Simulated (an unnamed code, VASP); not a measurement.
# RbH: VASP beside the unnamed code

Wanted: the spread between two codes on one cell, functional and k mesh. The structure shown is the end of the unnamed-code relaxation below.

Calculated with the unnamed code; plane waves, with VASP 6.6.1 beside it; HSE06.

### 1. Set-up

It takes space group Fm-3m (No. 225, cubic). Conventional cell: a = 6.026 Å, b = 6.026 Å, c = 6.026 Å, α = 90.00°, β = 90.00°, γ = 90.00°. Rb has 6 H at 3.01 Å nearest. H has 6 Rb at 3.01 Å nearest. Farther neighbours are not listed.

### 2. The unnamed code: relaxation, HSE06

The unnamed code runs on its default PAW (the set named soft_2) files.

This run makes the geometry at which the two programs are then compared.

input.yaml reads:

```yaml
crystal:
  lattice:
    - [0.0, 3.012765, 3.012765]
    - [3.012765, 0.0, 3.012765]
    - [3.012765, 3.012765, 0.0]
  atoms:
    - { symbol: Rb, position: [0.0, 0.0, 0.0] }
    - { symbol: H, position: [0.5, 0.5, 0.5] }
kpoints:
  mp_grid: { grid: [6, 6, 6] }
hamiltonian:
  xc: hse06
scf:
  occupations: { method: gaussian, width: 0.02 }
output:
  forces: true
  stress: true
  eigenvalues: true
relax:
  adjacent_minimum: "off"
  f_tol: 0.005
  max_steps: 15
  cell: { stress_tol: 0.03 }
```

Launch:

```console
$ dft run input.yaml --threads 4 --pin off --max-ram 8192MiB --backend cpu --events-out ev --progress --plain --runs-dir out
```

Numbers of over 12 decimals in the logs are rounded to 6 here.

The log of the run:

```text
Engine: dft, x86_64-unknown-linux-gnu
Pseudopotentials: kind: paw
Pseudopotential: Rb, paw, valence charge 9, recommended cutoff 420 eV (normal), Rb.paw
Pseudopotential: H, paw, valence charge 1, recommended cutoff 420 eV (normal), H.paw
Functional definition: HSE06
  parameter a = 0.25
  parameter omega = 0.11/bohr
  exchange = pbe_x - a*pbe_x_sr(omega) + a*exact_x_sr(omega)
  correlation = pbe_c
Crystal: 2 atoms, lattice volume = 54.692 Å³
Basis set: ecut = 420 eV, 1067 PW (Γ), exchange–correlation on 60×60×60 points (8 copies of the dense FFT grid, shifted against one another)
Bands: 9, of which v1, the nominal top of the filled ones, is band 5 counted from 1 (4 counted from 0)
Symmetry: 48 space group operations
Space group: Fm-3m (ITA 225), of the structure as read, at distance tolerance 3.8e-5 Å
k-points: 16 of 216
Non-local potential: Rb, projectors of the file, l = 0: 3, l = 1: 2, l = 2: 2
Non-local potential: H, projectors of the file, l = 0: 2, l = 1: 1
PAW form: soft (Blöchl's): semilocal exchange-correlation on the pseudo side does not see the compensation charge
PAW frozen core: Rb, regenerated for the run's functional, and the local potential with it (the file was generated under x = pbe(κ = 0.804, μ = 0.219515), c = pbe(β = 0.066725))
PAW one-centre angular grid: Rb, 110 points (default); XC on 64 Gauss nodes
PAW one-centre angular grid: H, 110 points (default); XC on 64 Gauss nodes
Initial density: superposition of atomic densities (neutral atoms: chi_scale 0, normalization atom), corrected by the library's trained network
Initial wavefunctions: pseudopotential atomic-orbital guess
Functional: x = pbe(κ = 0.804, μ = 0.219515), c = pbe(β = 0.066725), warm-up for x = pbe(κ = 0.804, μ = 0.219515) + 0.25 (exact − pbe) at short range (hse, ω = 0.207870 Å⁻¹), c = pbe(β = 0.066725); HSE06 as pw.x's `hse` composes it (authors' and Libxc's form: `xc: wpbeh`)
SCF iter   1: F=—  HF=-3283.541790 eV  |F-HF|=—  |Δ(HF+E_count)|=         —  Δρ=9.26e-4  dr2=4.93e-4  ethr=1.77e-3  ⟨swp⟩=2.1  Hψ=1069  notcnv=0
preconditioner: auto → none  [insulator: Δε(μ)=2.922 eV  Ē_g=14.047 eV  σ=0.020 eV  W_gap=1.00  n_scr=8 (ndim 8)  ℏωp=14.2 eV  f_vac=0.024  D(μ)=0.00/eV (n_scr^D=0)]
iter 2 solved again at ethr=1.71e-7 eV; its pass at ethr=4.93e-6 eV (dr2=1.71e-5 eV) is discarded
SCF iter   2: F=-3283.541705 eV  HF=-3283.541682 eV  |F-HF|=2.35e-5  |Δ(HF+E_count)|=   1.08e-4  Δρ=2.20e-4  dr2=1.59e-5  ethr=1.71e-7  ⟨swp⟩=2.6  Hψ=634  notcnv=0  defer=1
SCF 1 stopped early in 2 iterations: F = -3283.541705 eV  dr2 = 1.59e-5
  greatest PAW one-centre occupation: 0.973 electrons in one spin orbital (limit 2), on the Rb atom at site 0 (counted from 0), in its partial waves of l = 0
Initial density: handed on by an earlier stage of this run
Initial wavefunctions: those handed on with the density
Functional: x = pbe(κ = 0.804, μ = 0.219515) + 0.25 (exact − pbe) at short range (hse, ω = 0.207870 Å⁻¹), c = pbe(β = 0.066725); HSE06 as pw.x's `hse` composes it (authors' and Libxc's form: `xc: wpbeh`)
Exchange kernel: α = 0.2500, screened, ω = 0.2079 Å⁻¹, Wigner–Seitz truncation, v(0) = 1046.8200 eV·Å³, q-mesh 6×6×6, nearest image of the exchange supercell L = 25.56 Å, pair-density grid 15×15×15, without the augmentation charges, whose exchange is taken in its separable form by FFT convolution over the k-point mesh (sized by the pseudopotential files, 24×24×24 at the most), smooth part of the exact exchange by density-matrix convolution
Frozen-core exchange: fock
SCF iter   1: F=—  HF=-3286.081034 eV  |F-HF|=—  |Δ(HF+E_count)|=         —  Δρ=1.40e-3  dr2=9.18e-4  ethr=1.59e-6  ⟨swp⟩=7.6  Hψ=741  notcnv=0
preconditioner: auto → none  [insulator: Δε(μ)=3.893 eV  Ē_g=15.705 eV  σ=0.020 eV  W_gap=1.00  n_scr=8 (ndim 8)  ℏωp=14.2 eV  f_vac=0.025  D(μ)=0.00/eV (n_scr^D=0)]
SCF iter   2: F=—  HF=-3286.081076 eV  |F-HF|=—  |Δ(HF+E_count)|=   4.14e-5  Δρ=7.42e-4  dr2=2.63e-4  ethr=1.59e-6  ⟨swp⟩=3.0  Hψ=240  notcnv=0
SCF iter   3: F=—  HF=-3286.082172 eV  |F-HF|=—  |Δ(HF+E_count)|=   1.10e-3  Δρ=2.07e-4  dr2=3.92e-5  ethr=1.59e-6  ⟨swp⟩=3.7  Hψ=351  notcnv=0  defer=2
SCF iter   4: F=—  HF=-3286.082170 eV  |F-HF|=—  |Δ(HF+E_count)|=   2.32e-6  Δρ=2.01e-5  dr2=1.20e-6  ethr=3.59e-7  ⟨swp⟩=3.1  Hψ=251  notcnv=0  defer=1
SCF iter   5: F=-3286.082181 eV  HF=-3286.082181 eV  |F-HF|=1.98e-8  |Δ(HF+E_count)|=   1.06e-5  Δρ=2.01e-5  dr2=3.61e-7  ethr=8.78e-10  ⟨swp⟩=4.8  Hψ=376  notcnv=0
SCF 2 stopped early in 5 iterations: F = -3286.082181 eV  dr2 = 3.61e-7
hybrid outer 1: dexx = +1.159e-3 eV, tail = 1.46e-6 eV
Exchange kernel: α = 0.2500, screened, ω = 0.2079 Å⁻¹, Wigner–Seitz truncation, v(0) = 1046.8200 eV·Å³, q-mesh 6×6×6, nearest image of the exchange supercell L = 25.56 Å, pair-density grid 15×15×15, without the augmentation charges, whose exchange is taken in its separable form by FFT convolution over the k-point mesh (sized by the pseudopotential files, 24×24×24 at the most), smooth part of the exact exchange by density-matrix convolution
Frozen-core exchange: fock
SCF iter   1: F=—  HF=-3286.082185 eV  |F-HF|=—  |Δ(HF+E_count)|=         —  Δρ=1.16e-5  dr2=8.53e-8  ethr=7.31e-8  ⟨swp⟩=5.9  Hψ=455  notcnv=0
[...]
hybrid outer 3: dexx = +6.530e-12 eV, tail = 1.97e-12 eV, Δε = 5.66e-6 eV (about 4.77e-7 eV left of the loop's levels), ΔF = 1.74e-30 eV/Å (tail 6.44e-31)
relax step   1: F+E_penalty+E_count = -3286.08218514 eV  Δ(F+E_penalty+E_count) = +0.000e0 eV  max|allowed force component| = 4.437e-31 eV/Å  Δτ_max = 0.0000 Å  P = -0.023 GPa  Ω = 54.692 Å³  (15 SCF iters, accepted)
Exchange kernel: α = 0.2500, screened, ω = 0.2079 Å⁻¹, Wigner–Seitz truncation, v(0) = 1046.8200 eV·Å³, q-mesh 6×6×6, nearest image of the exchange supercell L = 25.56 Å, pair-density grid 15×15×15, without the augmentation charges, whose exchange is taken in its separable form by FFT convolution over the k-point mesh (sized by the pseudopotential files, 24×24×24 at the most), smooth part of the exact exchange by density-matrix convolution
Frozen-core exchange: fock
iter 1 solved again at ethr=1.00e-12 eV; its pass at ethr=1.00e-1 eV (dr2=5.69e-13 eV) is discarded
SCF iter   1: F=—  HF=-3286.082185 eV  |F-HF|=—  |Δ(HF+E_count)|=         —  Δρ=5.21e-8  dr2=7.41e-13  ethr=1.00e-12  ⟨swp⟩=19.5  Hψ=1541  notcnv=13
preconditioner: auto → none  [insulator: Δε(μ)=4.339 eV  Ē_g=16.069 eV  σ=0.020 eV  W_gap=1.00  n_scr=8 (ndim 8)  ℏωp=14.2 eV  f_vac=0.034  D(μ)=0.00/eV (n_scr^D=0)]
SCF iter   2: F=-3286.082185 eV  HF=-3286.082185 eV  |F-HF|=9.09e-13  |Δ(HF+E_count)|=  4.55e-13  Δρ=2.21e-8  dr2=1.54e-13  ethr=1.00e-12  ⟨swp⟩=2.0  Hψ=224  notcnv=0
SCF 5 converged in 2 iterations: F = -3286.082185 eV  dr2 = 1.54e-13
hybrid outer 1: dexx = +4.263e-14 eV, tail = 2.08e-13 eV
Exchange kernel: α = 0.2500, screened, ω = 0.2079 Å⁻¹, Wigner–Seitz truncation, v(0) = 1046.8200 eV·Å³, q-mesh 6×6×6, nearest image of the exchange supercell L = 25.56 Å, pair-density grid 15×15×15, without the augmentation charges, whose exchange is taken in its separable form by FFT convolution over the k-point mesh (sized by the pseudopotential files, 24×24×24 at the most), smooth part of the exact exchange by density-matrix convolution
Frozen-core exchange: fock
SCF iter   1: F=—  HF=-3286.082185 eV  |F-HF|=—  |Δ(HF+E_count)|=         —  Δρ=2.20e-8  dr2=8.07e-14  ethr=1.00e-12  ⟨swp⟩=17.1  Hψ=960  notcnv=1
preconditioner: auto → none  [insulator: Δε(μ)=3.910 eV  Ē_g=15.725 eV  σ=0.020 eV  W_gap=1.00  n_scr=8 (ndim 8)  ℏωp=14.2 eV  f_vac=0.034  D(μ)=0.00/eV (n_scr^D=0)]
SCF iter   2: F=-3286.082185 eV  HF=-3286.082185 eV  |F-HF|=4.55e-13  |Δ(HF+E_count)|=    0.00e0  Δρ=1.01e-8  dr2=1.67e-14  ethr=1.00e-12  ⟨swp⟩=2.0  Hψ=224  notcnv=0
SCF 6 converged in 2 iterations: F = -3286.082185 eV  dr2 = 1.67e-14
  Residual-converged pass: ⟨swp⟩=2.6  Hψ=239  notcnv=0  max |occ|·‖R‖ = 1.0e-8 eV (tolerance 1.0e-8 eV)  dr2=1.63e-14  dr2_onsite=2.00e-15  max |Δocc| = 0.0e0
hybrid outer 2: dexx = +0.000e0 eV, tail = 3.76e-14 eV, Δε = 5.38e-8 eV (about 5.38e-8 eV left of the loop's levels)
relax step   2: F+E_penalty+E_count = -3286.08218514 eV  Δ(F+E_penalty+E_count) = -1.819e-12 eV  max|allowed force component| = 1.956e-30 eV/Å  Δτ_max = 0.0000 Å  P = -0.023 GPa  Ω = 54.692 Å³  stress off target by 2.33e-2 GPa  SCF on the basis re-selected at this cell (its energy is not comparable with the rows above)  (4 SCF iters)
basis re-selected at this cell: Δ(F+E_penalty+E_count) = -1.819e-12 eV, ΔP = +0.000 GPa vs the last step (what re-selecting the basis moved, of the pressure what is left beyond the Pulay correction that the steps carried, after the strain that the cell walked since its last selection, with what the two solves' SCF thresholds leave and, on support functions, any second-order correction that the steps lacked; it is no  [...]
hybrid SCF converged: 2 outer / 4 inner (+0 warm-up), last move |dexx| = 0.00e0 eV, tail = 3.76e-14 eV
Stability not checked: this state was not tested for a lower state beside it, because the functional holds exact exchange (a hybrid, or Hartree-Fock), whose exchange loop this test does not read (fock_operator; see scf.lower_state_search)
Free energy (F): -3286.082185 eV
Frozen-core exchange: fock
Harris-Foulkes:  -3286.082185 eV  (|F-HF|=4.55e-13)
Internal energy: -3286.082185 eV  (E = F + TS)
E sigma→0 (E₀):  -3286.082185 eV
Fermi energy:    3.422640 eV
--- Per-component energies (eV) ---
  E_band       = -107.695093
  E_kinetic    = 205.770076
  E_local      = -577.952685  (includes V_loc(G=0)·N_el)
  E_nonlocal   = 173.847274
  E_hartree    = 145.900970
  E_xc         = -112.426359
  E_vxc        = -118.915923  (∫ρ·V_xc dr)
  E_exx        = -21.524624  (= α·E_x^exact, valence–valence)
  E_paw        = -2626.660905  (= ΣΔE_a)
  E_vpaw       = -39.195476  (= ΣTr[D̂ρ^β])
  E_aug_tail   = -0.001051  (compensation charges beyond the density's cutoff)
  E_ewald      = -472.665779
  E_core_change = -0.369102  (= ΣΔE_core)
  E_smearing   = -0.000000  (= −TS)
  E_closure    = 0.000000  (closes the sum)
  Σ components = -3286.082185   (vs F -3286.082185, Δ=0.00e0)
--- Forces (eV/Å), atoms counted from 1 ---
  atom   1  Rb     0.00000000    -0.00000000    -0.00000000
  atom   2  H      0.00000000    -0.00000000    -0.00000000
  max |Σ_I F_I| component: 6.08e-30 eV/Å
--- Stress (GPa, compression-positive) ---
       -0.023302       0.000000      -0.000000
       -0.000000      -0.023302      -0.000000
        0.000000      -0.000000      -0.023302
  P = ⅓ Tr σ = -0.0233 GPa (-0.233 kbar)
--- Band table (eV; the first three rows and the last of 16) ---
  k-point 0: bands = ["-26.5079", "-9.2217", "-9.2217", "-9.2217", "-0.4672", "9.4284", "9.5725", "9.5725", "9.5725"]
  k-point 1: bands = ["-26.4974", "-9.3645", "-9.2362", "-9.2362", "-0.0561", "8.1255", "9.5007", "9.6801", "9.6801"]
  k-point 2: bands = ["-26.4763", "-9.6297", "-9.2650", "-9.2650", "0.8769", "6.2569", "9.2162", "9.2162", "9.9677"]
  k-point 15: bands = ["-26.4522", "-9.5942", "-9.4581", "-9.4089", "0.9595", "7.2989", "7.6918", "9.2424", "12.2226"]
--- Relaxed structure (1 steps of the walk, 1 accepted, 1 SCFs on fresh bases) ---
  F+E_penalty+E_count = -3286.08218514 eV   max|allowed force component| = 1.956e-30 eV/Å   (the final SCF, on the basis selected at the relaxed cell)
  cell:  # Å, volume = 54.6922 Å³
    - [0.0, 3.012765, 3.012765]
    - [3.012765, 0.0, 3.012765]
    - [3.012765, 3.012765, 0.0]
  atoms:
    - { symbol: Rb, position: [0.0, 0.0, 0.0] }
    - { symbol: H, position: [0.5, 0.5, 0.5] }
```

Elapsed: 89 s, on 4 threads of Intel Xeon at 2.50GHz (Skylake/Cascade Lake), shared host; peak memory 1 GiB.

The column dr2 measures how far the density is from self-consistency, as an energy; F and HF (Harris–Foulkes) agree once it is small.

(Part 1 of 2 ends here.)

[Lines on the potential files, build, host, timing and source positions are cut from VASP's logs without a mark.]

[Logs are printed without paths, hosts, clocks, repeated set-up lines and the standing remarks that a program may print on its own settings, such as how far it seeks lower states.]

[Hosts, paths, dates, database ids (printed as entryN), source tags and the programs' standing remarks are cut or masked in the printed files.]

[VASP runs that did not converge can be left out without a line of their own.]
